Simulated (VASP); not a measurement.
# Zn (Zinc) with PBEsol: from relaxation to properties, part 3 of 4

What structure does Zn (Zinc) take at this level, and what are its properties? The start is a cell from a database of measured crystal structures.

VASP 6.6.1; PBEsol; plane waves and PAW (Zn).

So far. Step 3 (Second relaxation): It ends with forces that vanish by symmetry and a pressure of -0.03 GPa. Step 4 (Single point with fields (PBEsol)): In this run the pressure is 0.02 GPa, small enough to go on.

## 5. Band structure (PBEsol)

The mesh alone shows little of the dispersion and can miss band extrema, so KPOINTS_OPT adds a path through the symmetry points after the self-consistent cycle.

File INCAR:

```
SYSTEM = Zn
PREC = Accurate
ENCUT = 400
EDIFF = 1E-06
NELM = 100
ISMEAR = 1
SIGMA = 0.2
LREAL = .FALSE.
ALGO = Normal
GGA = PS
NBANDS = 24
LORBIT = 11
LWAVE = .FALSE.
LCHARG = .FALSE.
KPAR = 2
```

File POSCAR:

```
Zn
1.0
    2.6899057505      0.0000000000      0.0000000000
   -1.3449528752      2.3295267136      0.0000000000
    0.0000000000      0.0000000000      4.4411008974
Zn
2
Direct
    0.3333333333      0.6666666667      0.2500000000
    0.6666666667      0.3333333333      0.7500000000
```

File KPOINTS:

```
Automatic mesh
0
Gamma
8 8 5
0 0 0
```

File KPOINTS_OPT:

```
Line mode
16
Line-mode
Reciprocal
  0.00000000   0.00000000   0.00000000 GAMMA
  0.50000000   0.00000000   0.00000000 M

  0.50000000   0.00000000   0.00000000 M
  0.33333333   0.33333333   0.00000000 K

  0.33333333   0.33333333   0.00000000 K
  0.00000000   0.00000000   0.00000000 GAMMA

  0.00000000   0.00000000   0.00000000 GAMMA
  0.00000000   0.00000000   0.50000000 A

  0.00000000   0.00000000   0.50000000 A
  0.50000000   0.00000000   0.50000000 L

  0.50000000   0.00000000   0.50000000 L
  0.33333333   0.33333333   0.50000000 H

  0.33333333   0.33333333   0.50000000 H
  0.00000000   0.00000000   0.50000000 A

  0.50000000   0.00000000   0.50000000 L
  0.50000000   0.00000000   0.00000000 M

  0.33333333   0.33333333   0.00000000 K
  0.33333333   0.33333333   0.50000000 H
```

PAW data sets: Zn (PBE family, release 64).

Run with:

```sh
$ mpirun -np 2 vasp_std
```

The program printed:

```text
[... set-up lines as in an earlier step ...]
 entering main loop
       N       E                     dE             d eps       ncg     rms          rms(c)
DAV:   1     0.115681924988E+03    0.11568E+03   -0.96502E+03  1568   0.137E+03
DAV:   2     0.369288073477E+01   -0.11199E+03   -0.10415E+03  1496   0.252E+02
DAV:   3    -0.349679662245E+01   -0.71897E+01   -0.71651E+01  1720   0.641E+01
DAV:   4    -0.353507365775E+01   -0.38277E-01   -0.38274E-01  1592   0.512E+00
DAV:   5    -0.353510844708E+01   -0.34789E-04   -0.34790E-04  1712   0.141E-01    0.497E+00
DAV:   6    -0.322128007353E+01    0.31383E+00   -0.79485E-01  1744   0.189E+01    0.355E+00
DAV:   7    -0.320433207684E+01    0.16948E-01   -0.30270E-02  1656   0.274E+00    0.183E+00
DAV:   8    -0.319636135700E+01    0.79707E-02   -0.15489E-03  1888   0.496E-01    0.515E-02
DAV:   9    -0.319631761605E+01    0.43741E-04   -0.17618E-04  2088   0.143E-01    0.385E-02
DAV:  10    -0.319632119250E+01   -0.35764E-05   -0.17986E-05  1544   0.314E-02    0.274E-03
DAV:  11    -0.319632104922E+01    0.14327E-06   -0.14299E-07   912   0.598E-03
   1 F= -.31963210E+01 E0= -.31962845E+01  d E =-.109677E-03
 Start KPOINTS_OPT (optional k-point list driver)
k-point batch [1-30\144]
       N       E                     dE             ncg
DAV:   1     0.968053238474E+03   -0.21734E+05     1576
DAV:   2    -0.233302545778E+04   -0.33011E+04     1544
DAV:   3    -0.252622951712E+04   -0.19320E+03     1696
DAV:   4    -0.252729211189E+04   -0.10626E+01     1680
DAV:   5    -0.252729316044E+04   -0.10486E-02     1720
DAV:   6    -0.252729316229E+04   -0.18501E-05     1216
DAV:   7    -0.252729316236E+04   -0.64337E-07     1312
[...]
k-point batch [121-144\144]
       N       E                     dE             ncg
DAV:   1     0.710624773430E+04   -0.23641E+05     1272
DAV:   2     0.454810576440E+04   -0.25581E+04     1240
DAV:   3     0.439251374671E+04   -0.15559E+03     1256
DAV:   4     0.439179142582E+04   -0.72232E+00     1384
DAV:   5     0.439179077484E+04   -0.65098E-03     1264
DAV:   6     0.439179077376E+04   -0.10799E-05      992
DAV:   7     0.439179077371E+04   -0.44711E-07      864
```

It took 10 s on 2 MPI ranks of AMD EPYC 9R45, shared host; peak memory 0.22 GiB.

Parts of OUTCAR (step 5):

```text
   k-points           NKPTS =     30   k-points in BZ     NKDIM =     30   number of bands    NBANDS=     24

   NELECT =      24.0000    total number of electrons

 E-fermi :   3.8065

 k-point     1 :       0.0000    0.0000    0.0000
  band No.  band energies     occupation
    ...
      9      -3.9808      2.00000
     10      -3.5689      2.00000
     11      -3.5689      2.00000
     12       0.1733      2.00000
     13       2.1578      2.00000
     14      19.7146      0.00000
     15      19.7146      0.00000
     16      21.6520      0.00000
     17      21.6520      0.00000
     18      21.7501      0.00000
    ...

  Total        0.0051509      0.0051509     -0.0094855      0.0000000     -0.0000000      0.0000000
  in kB        0.2965489      0.2965489     -0.5461061      0.0000000     -0.0000000      0.0000000
  external PRESSURE =       0.0156639 kB  Pullay stress =       0.0000000 kB

 POSITION                                       TOTAL-FORCE (eV/Angst)
 -----------------------------------------------------------------------------------
     -0.00000      1.55302      1.11028        -0.000000      0.000000      0.000000
      1.34495      0.77651      3.33083         0.000000     -0.000000      0.000000
 -----------------------------------------------------------------------------------
    total drift:                               -0.000000      0.000000      0.000000

  FREE ENERGIE OF THE ION-ELECTRON SYSTEM (eV)
  ---------------------------------------------------
  free  energy   TOTEN  =        -3.1963210492 eV

  energy  without entropy=       -3.1962113724  energy(sigma->0) =       -3.19628449

[... 9 parts as in an earlier step ...]

[... 7 further parts left out ...]
```

This step gave:

```yaml
bands: 24
pressure: 0.001566 GPa
```

Electronic bands along the path, in eV, zero at the Fermi level; # counts the bands kept:

```
          point     #9    #10    #11    #12    #13    #14    #15    #16
              Γ  -7.79  -7.38  -7.38  -3.63  -1.65  15.91  15.91  17.85
0.53 of the way  -7.60  -7.59  -7.33  -0.82  -0.36   4.95  10.68  12.49
              M  -7.30  -7.25  -3.75  -3.02   3.53   3.55   5.23   6.03
0.47 of the way  -7.36  -7.32  -3.04  -2.59   4.12   4.15   4.59   5.64
              K  -7.43  -7.40  -1.00  -1.00  -0.81   5.72   6.23   6.23
0.47 of the way  -7.49  -7.35  -7.07  -0.03   0.17   5.34   5.71  12.81
              Γ  -7.79  -7.38  -7.38  -3.63  -1.65  15.91  15.91  17.85
0.53 of the way  -7.66  -7.41  -7.41  -6.41   2.28  12.87  16.46  16.46
              A  -7.51  -7.51  -7.51  -7.51   7.23   7.23  17.60  17.60
0.47 of the way  -7.51  -7.51  -6.71  -6.71   7.92   7.92   9.03   9.03
              L  -7.27  -7.27  -2.55  -2.55  -0.27  -0.27  11.14  11.14
0.47 of the way  -7.33  -7.33  -1.78  -1.78   0.09   0.09   6.66   6.66
              H  -7.36  -7.36   0.13   0.13   1.37   1.37   1.67   1.67
0.47 of the way  -7.36  -7.36  -5.78  -5.78   7.35   7.35   7.47   7.47
              A  -7.51  -7.51  -7.51  -7.51   7.23   7.23  17.60  17.60
      jump to L  -7.27  -7.27  -2.55  -2.55  -0.27  -0.27  11.14  11.14
0.47 of the way  -7.29  -7.26  -3.28  -2.78   0.95   1.18   8.97   9.33
              M  -7.30  -7.25  -3.75  -3.02   3.53   3.55   5.23   6.03
      jump to K  -7.43  -7.40  -1.00  -1.00  -0.81   5.72   6.23   6.23
0.47 of the way  -7.40  -7.40  -0.67  -0.67  -0.30   3.58   3.58   3.89
              H  -7.36  -7.36   0.13   0.13   1.37   1.37   1.67   1.67
```

There is no gap at this level.

Of the bands kept, 4 cross the Fermi level on this path.

## 6. Density of states (PBEsol)

A density of states needs more k-points than a total energy; ISMEAR = -5 takes tetrahedra, and LORBIT projects the states on the PAW spheres. The mesh is finer than in the run before.

INCAR: that of step 5 with these lines changed.

```diff
@@ -5,3 +5,3 @@
 NELM = 100
-ISMEAR = 1
+ISMEAR = -5
 SIGMA = 0.2
@@ -15 +15,2 @@
 KPAR = 2
+NEDOS = 2001
```

POSCAR is that of step 5.

File KPOINTS:

```
Automatic mesh
0
Gamma
12 12 7
0 0 0
```

Run with:

```sh
$ mpirun -np 2 vasp_std
```

The program printed:

```text
[... set-up lines as in an earlier step ...]
 entering main loop
       N       E                     dE             d eps       ncg     rms          rms(c)
DAV:   1     0.114664211720E+03    0.11466E+03   -0.96110E+03  3984   0.137E+03
DAV:   2     0.349639932292E+01   -0.11117E+03   -0.10440E+03  3824   0.250E+02
DAV:   3    -0.345049033652E+01   -0.69469E+01   -0.69227E+01  4320   0.629E+01
DAV:   4    -0.348768254042E+01   -0.37192E-01   -0.37193E-01  4016   0.499E+00
DAV:   5    -0.348771595234E+01   -0.33412E-04   -0.33418E-04  4304   0.137E-01    0.497E+00
DAV:   6    -0.317030474607E+01    0.31741E+00   -0.81932E-01  4440   0.192E+01    0.355E+00
DAV:   7    -0.315252178817E+01    0.17783E-01   -0.31559E-02  4304   0.282E+00    0.184E+00
DAV:   8    -0.314460060164E+01    0.79212E-02   -0.16291E-03  4720   0.495E-01    0.530E-02
DAV:   9    -0.314459858828E+01    0.20134E-05   -0.17985E-04  5392   0.144E-01    0.388E-02
DAV:  10    -0.314459855299E+01    0.35292E-07   -0.18223E-05  3784   0.315E-02    0.295E-03
DAV:  11    -0.314459706385E+01    0.14891E-05   -0.17410E-07  2472   0.658E-03    0.187E-03
DAV:  12    -0.314459586013E+01    0.12037E-05   -0.26617E-08  2016   0.303E-03    0.115E-04
DAV:  13    -0.314459590927E+01   -0.49142E-07   -0.85898E-09  1936   0.820E-04
   1 F= -.31445959E+01 E0= -.31445959E+01  d E =0.000000E+00
 -----------------------------------------------------------------------------
|                                                                             |
|           W    W    AA    RRRRR   N    N  II  N    N   GGGG   !!!           |
|           W    W   A  A   R    R  NN   N  II  NN   N  G    G  !!!           |
|           W    W  A    A  R    R  N N  N  II  N N  N  G       !!!           |
|           W WW W  AAAAAA  RRRRR   N  N N  II  N  N N  G  GGG   !            |
|           WW  WW  A    A  R   R   N   NN  II  N   NN  G    G                |
|           W    W  A    A  R    R  N    N  II  N    N   GGGG   !!!           |
|                                                                             |
|     Tetrahedron method does not include variations of the Fermi             |
|     occupations, so forces and stress will be inaccurate. We suggest        |
|     using a different smearing scheme ISMEAR = 1 or 2 for metals in         |
|     relaxations.                                                            |
|                                                                             |
 -----------------------------------------------------------------------------
```

The job ended after 8.8 s (2 MPI ranks; peak memory 0.24 GiB).

OUTCAR, selected parts (step 6):

```text
   k-points           NKPTS =     76   k-points in BZ     NKDIM =     76   number of bands    NBANDS=     24

   NELECT =      24.0000    total number of electrons

 E-fermi :   3.7452

 k-point     1 :       0.0000    0.0000    0.0000
  band No.  band energies     occupation
    ...
      9      -3.9922      2.00000
     10      -3.5808      2.00000
     11      -3.5808      2.00000
     12       0.1753      2.00000
     13       2.1522      2.30818
     14      19.7135      0.00000
     15      19.7135      0.00000
     16      21.6471      0.00000
     17      21.6472      0.00000
     18      21.7468      0.00000
    ...

  Total       -0.0122613     -0.0122613     -0.2858598     -0.0000000     -0.0000000      0.0000000
  in kB       -0.7059126     -0.7059126    -16.4576646     -0.0000000     -0.0000000      0.0000000
  external PRESSURE =      -5.9564966 kB  Pullay stress =       0.0000000 kB

 POSITION                                       TOTAL-FORCE (eV/Angst)
 -----------------------------------------------------------------------------------
     -0.00000      1.55302      1.11028        -0.000000     -0.000000      0.000000
      1.34495      0.77651      3.33083         0.000000      0.000000      0.000000
 -----------------------------------------------------------------------------------
    total drift:                               -0.000000      0.000000      0.000000

  FREE ENERGIE OF THE ION-ELECTRON SYSTEM (eV)
  ---------------------------------------------------
  free  energy   TOTEN  =        -3.1445959093 eV

  energy  without entropy=       -3.1445959093  energy(sigma->0) =       -3.14459591

[... 7 parts as in an earlier step ...]

[... 9 further parts left out ...]
```

With tetrahedra the forces and stress of a metal are not exact derivatives of the energy.

This step gave:

```yaml
scf_cycles: 13
irreducible_k_points: 76
free_energy_toten: -3.145 eV
fermi_energy: 3.745 eV
pressure: -0.5956 GPa
dos_at_the_fermi_level: 0.3023 states/eV/cell
```

The density of states has structure finer than the step of the table below, so its rows give means over 1 eV, whole bins alone (the curve runs from -12.0 to 7.95 eV). Peaks (eV: height): total -8.4: 13.0, -8.2: 12.6, -8.0: 16.3, -7.3: 21.8; Zn p -1.9: 0.216, 2.0: 0.215, 3.3: 0.259, 4.7: 0.276; Zn s -8.8: 0.475, -7.2: 0.147, 2.0: 0.228; Zn d -8.4: 11.8, -8.2: 11.6, -8.0: 15.5, -7.3: 21.5.

States under -12.0 eV and over 8.0 eV are left out. Density of states against energy, zero at the Fermi level; means over each step; values in states/eV/cell:

```
energy (eV)   total     Zn p    Zn s    Zn d
        -11  0.0758  0.00187  0.0397  4.8e-4
        -10   0.258   0.0141   0.117  0.0195
         -9    3.39   0.0590   0.252    2.66
         -8    12.1    0.115  0.0804    11.4
         -7    5.07   0.0379  0.0718    4.83
         -6   0.443   0.0584  0.0951   0.169
         -5   0.454   0.0856   0.105   0.111
         -4   0.523    0.129   0.107  0.0895
         -3   0.512    0.148  0.0899  0.0712
         -2   0.583    0.184  0.0929  0.0741
         -1   0.469    0.144  0.0794  0.0630
          0   0.376   0.0950  0.0886  0.0548
          1   0.626    0.134   0.175  0.0936
          2   0.713    0.181   0.171  0.0978
          3   0.795    0.231   0.160   0.102
          4   0.707    0.223   0.122  0.0901
          5   0.680    0.226   0.101  0.0899
          6   0.657    0.213  0.0998  0.0920
          7   0.799    0.258   0.115   0.118
```

The finer mesh and the other smearing move the Fermi level by -0.06 eV from the 8×8×5 run, one measure of the sampling error in the zero of the bands above. Of the states within 0.3 eV of the Fermi level, the largest shares in the PAW spheres are Zn p 25 %, Zn s 24 % and Zn d 15 %. The rest lies in smaller channels or between the spheres.

## 7. Volume scan with PBEsol, volume scale 0.94

An equation of state needs energies on both sides of the minimum, all on one mesh and cutoff.

File INCAR:

```
SYSTEM = Zn
PREC = Accurate
ENCUT = 400
EDIFF = 1E-06
NELM = 100
ISMEAR = 1
SIGMA = 0.2
LREAL = .FALSE.
ALGO = Normal
GGA = PS
NBANDS = 18
LORBIT = 11
LWAVE = .FALSE.
LCHARG = .FALSE.
KPAR = 2
ISIF = 2
```

File POSCAR:

```
Zn
1.0
    2.6349943069      0.0000000000      0.0000000000
   -1.3174971534      2.2819720085      0.0000000000
    0.0000000000      0.0000000000      4.3504407465
Zn
2
Direct
    0.3333333333      0.6666666667      0.2500000000
    0.6666666667      0.3333333333      0.7500000000
```

File KPOINTS:

```
Automatic mesh
0
Gamma
8 8 5
0 0 0
```

Run with:

```sh
$ mpirun -np 2 vasp_std
```

The program printed:

```text
[... set-up lines as in an earlier step ...]
 entering main loop
       N       E                     dE             d eps       ncg     rms          rms(c)
DAV:   1     0.910123551147E+02    0.91012E+02   -0.10731E+04  1144   0.185E+03
DAV:   2    -0.375145730566E+00   -0.91388E+02   -0.88646E+02  1094   0.264E+02
DAV:   3    -0.352390296866E+01   -0.31488E+01   -0.31395E+01  1192   0.582E+01
DAV:   4    -0.353699752000E+01   -0.13095E-01   -0.13093E-01  1238   0.392E+00
DAV:   5    -0.353701131720E+01   -0.13797E-04   -0.13797E-04  1190   0.110E-01    0.576E+00
DAV:   6    -0.318313069403E+01    0.35388E+00   -0.13938E+00  1172   0.269E+01    0.397E+00
DAV:   7    -0.316359520658E+01    0.19535E-01   -0.51756E-02  1362   0.412E+00    0.203E+00
DAV:   8    -0.315454736900E+01    0.90478E-02   -0.19242E-03  1566   0.701E-01    0.566E-02
DAV:   9    -0.315449432360E+01    0.53045E-04   -0.20781E-04  1518   0.207E-01    0.274E-02
DAV:  10    -0.315449771156E+01   -0.33880E-05   -0.19170E-05  1178   0.395E-02    0.299E-03
DAV:  11    -0.315449759194E+01    0.11962E-06   -0.57938E-07   684   0.107E-02
   1 F= -.31544976E+01 E0= -.31544415E+01  d E =-.168223E-03
```

Run time: 2.6 s. Hardware: 2 MPI ranks; peak memory 0.2 GiB.

From OUTCAR (step 7):

```text
   ENCUT  =  400.0 eV  29.40 Ry    5.42 a.u.   4.30  4.30  7.09*2*pi/ulx,y,z

   NELECT =      24.0000    total number of electrons

 E-fermi :   4.4539

 k-point     1 :       0.0000    0.0000    0.0000
  band No.  band energies     occupation
    ...
      9      -3.6442      2.00000
     10      -3.1850      2.00000
     11      -3.1850      2.00000
     12       0.3700      2.00000
     13       2.7703      2.00000
     14      20.9789      0.00000
     15      20.9789      0.00000
     16      22.7193      0.00000
     17      22.9063      0.00000
     18      22.9063      0.00000

  Total        1.1787467      1.1787467      1.1467556      0.0000000     -0.0000000      0.0000000
  in kB       72.1951146     72.1951146     70.2357489      0.0000000     -0.0000000      0.0000000
  external PRESSURE =      71.5419927 kB  Pullay stress =       0.0000000 kB

 POSITION                                       TOTAL-FORCE (eV/Angst)
 -----------------------------------------------------------------------------------
     -0.00000      1.52131      1.08761         0.000000     -0.000000      0.000000
      1.31750      0.76066      3.26283        -0.000000      0.000000      0.000000
 -----------------------------------------------------------------------------------
    total drift:                               -0.000000      0.000000      0.000000

  FREE ENERGIE OF THE ION-ELECTRON SYSTEM (eV)
  ---------------------------------------------------
  free  energy   TOTEN  =        -3.1544975919 eV

  energy  without entropy=       -3.1543293687  energy(sigma->0) =       -3.15444152

[... 4 parts as in an earlier step ...]

[... 12 further parts left out ...]
```

The scan keeps the cell's shape and the fractional positions fixed.

This step gave:

| Item | Value |
| --- | --- |
| SCF cycles | 11 |
| bands | 18 |
| irreducible k-points | 30 |
| free energy (TOTEN) | -3.154 eV |
| energy at zero smearing | -3.154 eV |
| Fermi energy | 4.454 eV |
| pressure | 7.154 GPa |

The pressure here is 7.15 GPa.

## 8. Volume scan with PBEsol, volume scale 0.96

INCAR is that of step 7.

File POSCAR:

```
Zn
1.0
    2.6535512163      0.0000000000      0.0000000000
   -1.3267756081      2.2980427634      0.0000000000
    0.0000000000      0.0000000000      4.3810786626
Zn
2
Direct
    0.3333333333      0.6666666667      0.2500000000
    0.6666666667      0.3333333333      0.7500000000
```

KPOINTS is that of step 7.

Run with:

```sh
$ mpirun -np 2 vasp_std
```

The program printed:

```text
[... set-up lines as in an earlier step ...]
 entering main loop
       N       E                     dE             d eps       ncg     rms          rms(c)
DAV:   1     0.944872113516E+02    0.94487E+02   -0.10679E+04  1130   0.185E+03
DAV:   2    -0.211584185868E+00   -0.94699E+02   -0.92403E+02  1092   0.272E+02
DAV:   3    -0.353037297897E+01   -0.33188E+01   -0.33094E+01  1218   0.606E+01
DAV:   4    -0.354368770856E+01   -0.13315E-01   -0.13313E-01  1250   0.402E+00
DAV:   5    -0.354370181090E+01   -0.14102E-04   -0.14102E-04  1210   0.109E-01    0.547E+00
DAV:   6    -0.320365599559E+01    0.34005E+00   -0.13609E+00  1166   0.264E+01    0.381E+00
DAV:   7    -0.318540804315E+01    0.18248E-01   -0.49698E-02  1380   0.401E+00    0.196E+00
DAV:   8    -0.317680925225E+01    0.85988E-02   -0.19050E-03  1500   0.676E-01    0.554E-02
DAV:   9    -0.317675639512E+01    0.52857E-04   -0.20601E-04  1570   0.207E-01    0.287E-02
DAV:  10    -0.317676007536E+01   -0.36802E-05   -0.19831E-05  1140   0.399E-02    0.325E-03
DAV:  11    -0.317675993288E+01    0.14248E-06   -0.54090E-07   628   0.111E-02
   1 F= -.31767599E+01 E0= -.31767693E+01  d E =0.281959E-04
```

Run time: 2.8 s. Hardware: 2 MPI ranks; peak memory 0.19 GiB; 4.5 s of CPU time.

OUTCAR, selected parts (step 8):

```text
   ENCUT  =  400.0 eV  29.40 Ry    5.42 a.u.   4.33  4.33  7.14*2*pi/ulx,y,z

   NELECT =      24.0000    total number of electrons

 E-fermi :   4.2326

 k-point     1 :       0.0000    0.0000    0.0000
  band No.  band energies     occupation
    ...
      9      -3.7608      2.00000
     10      -3.3179      2.00000
     11      -3.3179      2.00000
     12       0.3013      2.00000
     13       2.5571      2.00000
     14      20.5414      0.00000
     15      20.5414      0.00000
     16      22.3854      0.00000
     17      22.4735      0.00000
     18      22.4735      0.00000

  Total        0.7571636      0.7571636      0.7247580      0.0000000      0.0000000      0.0000000
  in kB       45.4081349     45.4081349     43.4647282      0.0000000      0.0000000      0.0000000
  external PRESSURE =      44.7603327 kB  Pullay stress =       0.0000000 kB

 POSITION                                       TOTAL-FORCE (eV/Angst)
 -----------------------------------------------------------------------------------
     -0.00000      1.53203      1.09527        -0.000000      0.000000      0.000000
      1.32678      0.76601      3.28581         0.000000      0.000000      0.000000
 -----------------------------------------------------------------------------------
    total drift:                                0.000000     -0.000000      0.000000

  FREE ENERGIE OF THE ION-ELECTRON SYSTEM (eV)
  ---------------------------------------------------
  free  energy   TOTEN  =        -3.1767599329 eV

  energy  without entropy=       -3.1767881288  energy(sigma->0) =       -3.17676933

[... 5 parts as in an earlier step ...]

[... 11 further parts left out ...]
```

This step gave:

```yaml
free_energy_toten: -3.177 eV
fermi_energy: 4.233 eV
pressure: 4.476 GPa
```

The pressure falls from 7.15 to 4.48 GPa.

The run ends at a pressure of 4.48 GPa.

(Part 3 of 4 ends here.)

[Lines on the potential files, build, host, timing and source positions are cut from VASP's logs without a mark.]

[Logs are printed without paths, hosts, clocks, repeated set-up lines and the standing remarks that a program may print on its own settings, such as how far it seeks lower states.]

[Hosts, paths, dates, database ids (printed as entryN), source tags and the programs' standing remarks are cut or masked in the printed files.]

[A measured line is paired with the nearest computed mode of its activity, which favours agreement.]

[In band tables of VASP the shares of atoms and orbitals are scaled to a sum of 1 inside the atoms' spheres.]
